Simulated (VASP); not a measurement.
# Hg3Pd (Pm-3m) in VASP: single point with r2SCAN

Aim: the single point of Hg3Pd with r2SCAN.

Everything below comes from runs of VASP 6.6.1. Logs are shortened: lines on timing, memory, paths and dates and some standing lists are left out, and cuts for length are marked.

### Step 1. The cell of the first run

The structure is cubic, space group Pm-3m (No. 221). The conventional cell has a = 4.365 Å, b = 4.365 Å, c = 4.365 Å, α = 90.00°, β = 90.00°, γ = 90.00°. Within 4.1 Å of Hg (site symmetry 4/mmm) lie 8 Hg at 3.09 Å and 4 Pd at 3.09 Å. Within 4.1 Å of Pd (site symmetry m-3m) lie 12 Hg at 3.09 Å.

### Step 2. Single point, r2SCAN

Input file POSCAR:

```
Hg3Pd
1.0
    4.3649500000      0.0000000000      0.0000000000
    0.0000000000      4.3649500000      0.0000000000
    0.0000000000      0.0000000000      4.3649500000
Hg Pd
3 1
Direct
    0.5000000000      0.0000000000      0.5000000000
    0.0000000000      0.5000000000      0.5000000000
    0.5000000000      0.5000000000      0.0000000000
    0.0000000000      0.0000000000      0.0000000000
```

Input file INCAR.step1:

```
SYSTEM = Hg3Pd
ALGO = Normal ; EDIFF = 1E-4
ENCUT = 520 ; GGA = PE
ISMEAR = -1 ; LASPH = .TRUE.
LCHARG = .FALSE. ; LREAL = .FALSE.
LWAVE = .TRUE. ; NBANDS = 31
NELM = 60 ; PREC = Accurate
SIGMA = 0.15
```

Input file INCAR.step2:

```
SYSTEM = Hg3Pd
ALGO = Normal ; EDIFF = 1E-7
ENCUT = 520 ; ISIF = 2
ISMEAR = -1 ; ISTART = 1
LASPH = .TRUE. ; LCHARG = .FALSE.
LMIXTAU = .TRUE. ; LREAL = .FALSE.
LWAVE = .FALSE. ; METAGGA = R2SCAN
NBANDS = 31 ; NELM = 60
PREC = Accurate ; SIGMA = 0.15
```

Input file KPOINTS:

```
k-points
0
G
  5 5 5
  0 0 0
```

Potentials or basis: VASP PAW PBE potentials, release 64 (Hg, Pd).

Started as:

```console
> cat potpaw_PBE.64/Hg/POTCAR potpaw_PBE.64/Pd/POTCAR > POTCAR
> cp INCAR.step1 INCAR
> mpirun -np 1 vasp_std > vasp.out
> cp INCAR.step2 INCAR
> mpirun -np 1 vasp_std > vasp.out
```

OUTCAR:

```text
SYSTEM = Hg3Pd
   EDIFF = 1E-7
   ENCUT = 520
   ISIF = 2
   ISMEAR = -1
   ISTART = 1
   LASPH = .TRUE.
   LREAL = .FALSE.
   METAGGA = R2SCAN
   NELM = 60
   PREC = Accurate

 ion  position               nearest neighbor table
   1  0.500  0.000  0.500-   2 3.09   3 3.09   4 3.09   3 3.09   4 3.09   2 3.09   3 3.09   3 3.09
                             2 3.09   4 3.09   4 3.09   2 3.09
   2  0.000  0.500  0.500-   1 3.09   3 3.09   4 3.09   3 3.09   4 3.09   1 3.09   4 3.09   4 3.09
                             1 3.09   3 3.09   3 3.09   1 3.09
   3  0.500  0.500  0.000-   1 3.09   2 3.09   4 3.09   1 3.09   2 3.09   1 3.09   4 3.09   1 3.09
                             2 3.09   4 3.09   2 3.09   4 3.09
   4  0.000  0.000  0.000-   1 3.09   2 3.09   3 3.09   1 3.09   2 3.09   2 3.09   3 3.09   2 3.09
                             1 3.09   3 3.09   1 3.09   3 3.09

  LATTYP: Found a simple cubic cell.
 ALAT       =     4.3649500000

  Lattice vectors:

 A1 = (   4.3649500000,   0.0000000000,   0.0000000000)
 A2 = (   0.0000000000,   4.3649500000,   0.0000000000)
 A3 = (   0.0000000000,   0.0000000000,   4.3649500000)

Analysis of symmetry for initial positions (statically):
=====================================================================
 Subroutine PRICEL returns:
 Original cell was already a primitive cell.

 Routine SETGRP: Setting up the symmetry group for a
 simple cubic supercell.

 Subroutine GETGRP returns: Found 48 space group operations
 (whereof 48 operations were pure point group operations)
 out of a pool of 48 trial point group operations.

The static configuration has the point symmetry O_h .

Analysis of symmetry for dynamics (positions and initial velocities):
=====================================================================
 Subroutine PRICEL returns:
 Original cell was already a primitive cell.

 Routine SETGRP: Setting up the symmetry group for a
 simple cubic supercell.

 Subroutine GETGRP returns: Found 48 space group operations
 (whereof 48 operations were pure point group operations)
 out of a pool of 48 trial point group operations.

The dynamic configuration has the point symmetry O_h .

 Subroutine INISYM returns: Found 48 space group operations
 (whereof 48 operations are pure point group operations),
 and found     1 'primitive' translations

----------------------------------------------------------------------------------------

                                     Primitive cell

  volume of cell :      83.1645

  direct lattice vectors                    reciprocal lattice vectors
     4.364950000  0.000000000  0.000000000     0.229097699  0.000000000  0.000000000
     0.000000000  4.364950000  0.000000000     0.000000000  0.229097699  0.000000000
     0.000000000  0.000000000  4.364950000     0.000000000  0.000000000  0.229097699

  length of vectors
     4.364950000  4.364950000  4.364950000     0.229097699  0.229097699  0.229097699

  position of ions in fractional coordinates (direct lattice)
     0.500000000  0.000000000  0.500000000
     0.000000000  0.500000000  0.500000000
     0.500000000  0.500000000  0.000000000
     0.000000000  0.000000000  0.000000000

  ion indices of the primitive-cell ions
   primitive index   ion index
                 1           1
                 2           2
                 3           3
                 4           4

----------------------------------------------------------------------------------------

 KPOINTS: k-points

Automatic generation of k-mesh.
 Grid dimensions read from file:
 generate k-points for:    5    5    5

 Generating k-lattice:

  Cartesian coordinates                     Fractional coordinates (reciprocal lattice)
     0.045819540  0.000000000  0.000000000     0.200000000  0.000000000  0.000000000
     0.000000000  0.045819540  0.000000000     0.000000000  0.200000000  0.000000000
     0.000000000  0.000000000  0.045819540     0.000000000  0.000000000  0.200000000

  Length of vectors
     0.045819540  0.045819540  0.045819540

  Shift w.r.t. Gamma in fractional coordinates (k-lattice)
     0.000000000  0.000000000  0.000000000

 Subroutine IBZKPT returns following result:
 ===========================================

 Found     10 irreducible k-points:

 Following reciprocal coordinates:
            Coordinates               Weight
  0.000000  0.000000  0.000000      1.000000
  0.200000  0.000000  0.000000      6.000000
  0.400000  0.000000  0.000000      6.000000
  0.200000  0.200000  0.000000     12.000000
  0.400000  0.200000  0.000000     24.000000
  0.400000  0.400000  0.000000     12.000000
  0.200000  0.200000  0.200000      8.000000
  0.400000  0.200000  0.200000     24.000000
  0.400000  0.400000  0.200000     24.000000
  0.400000  0.400000  0.400000      8.000000
   k-points           NKPTS =     10   k-points in BZ     NKDIM =     10   number of bands    NBANDS=     31
   number of dos      NEDOS =    301   number of ions     NIONS =      4
   total plane-waves  NPLWV =  32768
   dimension x,y,z NGX =    32 NGY =   32 NGZ =   32
   dimension x,y,z NGXF=    64 NGYF=   64 NGZF=   64
   ions per type =               3   1
   NGX,Y,Z   is equivalent  to a cutoff of  12.19, 12.19, 12.19 a.u.
   NGXF,Y,Z  is equivalent  to a cutoff of  24.38, 24.38, 24.38 a.u.
 SYSTEM =  Hg3Pd
   PREC   = accura    normal or accurate (medium, high low for compatibility)
   ISTART =      1    job   : 0-new  1-cont  2-samecut
   ICHARG =      0    charge: 1-file 2-atom 10-const
   ISPIN  =      1    spin polarized calculation?
   LNONCOLLINEAR =      F non collinear calculations
   LSORBIT =      F    spin-orbit coupling
   LASPH  =      T    aspherical Exc in radial PAW
   ENCUT  =  520.0 eV  38.22 Ry    6.18 a.u.   8.12  8.12  8.12*2*pi/ulx,y,z
   NELM   =     60;   NELMIN=  2; NELMDL=  0     # of ELM steps
   EDIFF  = 0.1E-06   stopping-criterion for ELM
   LREAL  =      F    real-space projection
   EDIFFG = 0.1E-05   stopping-criterion for IOM
   NSW    =      0    number of steps for IOM
   IBRION =     -1    ionic relax: 0-MD 1-quasi-New 2-CG
   NFREE  =      0    steps in history (QN), initial steepest desc. (CG)
   ISIF   =      2    stress and relaxation
   ISYM   =      2    0-nonsym 1-usesym 2-fastsym
   POTIM  = 0.5000    time-step for ionic-motion
   TEBEG  =    0.0;   TEEND  =   0.0 temperature during run
   PSTRESS=    0.0 pullay stress
   NELECT =      46.0000    total number of electrons
   NUPDOWN=      -1.0000    fix difference up-down
   EMIN   =  10.00;   EMAX   =-10.00  energy-range for DOS
   EFERMI =   0.00;   METHOD = LEGACY
   ISMEAR =    -1;   SIGMA  =   0.15  broadening in eV -4-tet -1-fermi 0-gaus
   EFERMI_NEDOS =   21; number of points for ismear=-14 and -15
   IALGO  =     38    algorithm
   IMIX   =      4    mixing-type and parameters
     AMIX     =   0.40;   BMIX     =  1.00
     AMIX_MAG =   1.60;   BMIX_MAG =  1.00
  volume/ion in A,a.u.               =      20.79       140.31
  Fermi-wavevector in a.u.,A,eV,Ry     =   1.343842  2.539493 24.570910  1.805911
  Thomas-Fermi vector in A             =   2.471883
   LORBIT       =      0    0 simple, 1 ext, 2 COOP (PROOUT), +10 PAW based schemes
   METAGGA = R2SCAN    functional components
   LHFCALC =     F    Hartree Fock is set to
   AEXX    =    0.0000 exact exchange contribution
   IVDW    =     0    specifies the selected vdW correction
   LEPSILON=     F    determine dielectric tensor
   LRPA    =     F    only Hartree local field effects (RPA)
 non-spin polarized calculation
  energy-cutoff  :      520.00
  volume of cell :       83.16
 maximum number of plane-waves:      2257
   NGX = 17   NGY = 17   NGZ = 17

 number of electron      45.9999996 magnetization

 Free energy of the ion-electron system (eV)
  ---------------------------------------------------
  ext. energy  EPLUGINS =         0.00000000
  ---------------------------------------------------
  free energy    TOTEN  =      -170.89829742 eV

  energy without entropy =     -170.74462033  energy(sigma->0) =     -170.82145888

 E-fermi :   4.2716     XC(G=0): -12.1778

 val. band max:        4.2385885163   @ k =   0.4000   0.2000   0.2000
 cond. band min:       4.3146423676   @ k =   0.2000   0.2000   0.2000
 fundamental gap:      0.0760538513
 Fermi energy:         4.2715853513

 k-point     1 :       0.0000    0.0000    0.0000
  band No.  band energies     occupation
      1      -5.4665      2.00000
      2      -4.4728      2.00000
      3      -4.4082      2.00000
      4      -4.4082      2.00000
      5      -4.4082      2.00000
      6      -4.1077      2.00000
[... 23 lines left out ...]
     30      12.2975      0.00000
     31      13.2175      0.00000

 k-point     2 :       0.2000    0.0000    0.0000
  band No.  band energies     occupation
      1      -5.1333      2.00000
      2      -4.3489      2.00000
      3      -4.2837      2.00000
      4      -4.2488      2.00000
      5      -4.2488      2.00000
      6      -4.0201      2.00000
[... 23 lines left out ...]
     30      11.6624      0.00000
     31      12.1518      0.00000

 k-point     3 :       0.4000    0.0000    0.0000
  band No.  band energies     occupation
      1      -4.4779      2.00000
      2      -4.2361      2.00000
      3      -4.0378      2.00000
      4      -3.8051      2.00000
      5      -3.8051      2.00000
      6      -3.4981      2.00000
[... 23 lines left out ...]
     30      11.0322      0.00000
     31      14.9951      0.00000

 k-point     4 :       0.2000    0.2000    0.0000
  band No.  band energies     occupation
      1      -4.8602      2.00000
      2      -4.2537      2.00000
      3      -4.1492      2.00000
      4      -4.1347      2.00000
      5      -4.0789      2.00000
      6      -3.9020      2.00000
[... 23 lines left out ...]
     30      12.5032      0.00000
     31      12.6406      0.00000

 k-point     5 :       0.4000    0.2000    0.0000
  band No.  band energies     occupation
      1      -4.3102      2.00000
      2      -4.1198      2.00000
      3      -3.8679      2.00000
      4      -3.8274      2.00000
      5      -3.7434      2.00000
      6      -3.4787      2.00000
[... 23 lines left out ...]
     30      12.8798      0.00000
     31      13.7901      0.00000

 k-point     6 :       0.4000    0.4000    0.0000
  band No.  band energies     occupation
      1      -4.1018      2.00000
      2      -3.8769      2.00000
      3      -3.8263      2.00000
      4      -3.5850      2.00000
      5      -3.5481      2.00000
      6      -3.5042      2.00000
[... 23 lines left out ...]
     30      11.7718      0.00000
     31      13.0864      0.00000

 k-point     7 :       0.2000    0.2000    0.2000
  band No.  band energies     occupation
      1      -4.7277      2.00000
      2      -4.1079      2.00000
      3      -4.1079      2.00000
      4      -4.0732      2.00000
      5      -3.8852      2.00000
      6      -3.6602      2.00000
[... 23 lines left out ...]
     30      12.5352      0.00000
     31      14.0669      0.00000

 k-point     8 :       0.4000    0.2000    0.2000
  band No.  band energies     occupation
      1      -4.4241      2.00000
      2      -3.9939      2.00000
      3      -3.8613      2.00000
      4      -3.8021      2.00000
      5      -3.7126      2.00000
      6      -3.5898      2.00000
[... 23 lines left out ...]
     30      12.7247      0.00000
     31      14.1534      0.00000

 k-point     9 :       0.4000    0.4000    0.2000
  band No.  band energies     occupation
      1      -4.3497      2.00000
      2      -4.0806      2.00000
      3      -4.0149      2.00000
      4      -3.9191      2.00000
      5      -3.6216      2.00000
      6      -3.5298      2.00000
[... 23 lines left out ...]
     30      14.5887      0.00000
     31      15.0530      0.00000

 k-point    10 :       0.4000    0.4000    0.4000
  band No.  band energies     occupation
      1      -4.5024      2.00000
      2      -4.3387      2.00000
      3      -4.3387      2.00000
      4      -4.1819      2.00000
      5      -3.5914      2.00000
      6      -3.5914      2.00000
[... 23 lines left out ...]
     30      16.8236      0.00000
     31      17.6643      0.00000

------------------------ aborting loop because EDIFF is reached ----------------------------------------

  FORCE on cell =-STRESS in cart. coord.  units (eV):
  Direction    XX          YY          ZZ          XY          YZ          ZX
  --------------------------------------------------------------------------------------
  -------------------------------------------------------------------------------------
  Total       -1.0672086     -1.0672086     -1.0672086     -0.0000000      0.0000000     -0.0000000
  in kB      -20.5599505    -20.5599505    -20.5599505     -0.0000000      0.0000000     -0.0000000
  external PRESSURE =     -20.5599505 kB  Pullay stress =       0.0000000 kB

 VOLUME and BASIS-vectors are now :
 -----------------------------------------------------------------------------
  energy-cutoff  :      520.00
  volume of cell :       83.16
      direct lattice vectors                 reciprocal lattice vectors
     4.364950000  0.000000000  0.000000000     0.229097699  0.000000000  0.000000000
     0.000000000  4.364950000  0.000000000     0.000000000  0.229097699  0.000000000
     0.000000000  0.000000000  4.364950000     0.000000000  0.000000000  0.229097699

 POSITION                                       TOTAL-FORCE (eV/Angst)
 -----------------------------------------------------------------------------------
      2.18248      0.00000      2.18248         0.000000      0.000000      0.000000
      0.00000      2.18248      2.18248         0.000000      0.000000      0.000000
      2.18248      2.18248      0.00000         0.000000      0.000000      0.000000
      0.00000      0.00000      0.00000         0.000000      0.000000      0.000000
 -----------------------------------------------------------------------------------
    total drift:                                0.000000     -0.000000     -0.000000

  FREE ENERGIE OF THE ION-ELECTRON SYSTEM (eV)
  ---------------------------------------------------
  free  energy   TOTEN  =      -170.8982974213 eV

  energy  without entropy=     -170.7446203304  energy(sigma->0) =     -170.82145888
```

Wall time 1.7 min (1 thread of Intel Xeon 8259CL, shared host); peak memory 0.19 GiB.

Results:

- Free energy: -170.8983 eV
- Pressure: -2.1 GPa
- Band gap on the k mesh: zero (bands 23 and 24 overlap by 2.10 eV)

Levels at points of the mesh, in eV from the Fermi level:
| k point | band 21 | band 22 | band 23 | band 24 | band 25 | band 26 |
| --- | --- | --- | --- | --- | --- | --- |
| (0.00, 0.00, 0.00) | -1.69 | 0.18 | 0.18 | 0.18 | 1.74 | 1.74 |

Caveat: the PAW data sets were made with another functional, which shifts forces and pressure a little; spin-orbit coupling is left out, which moves the levels of the heavy elements.
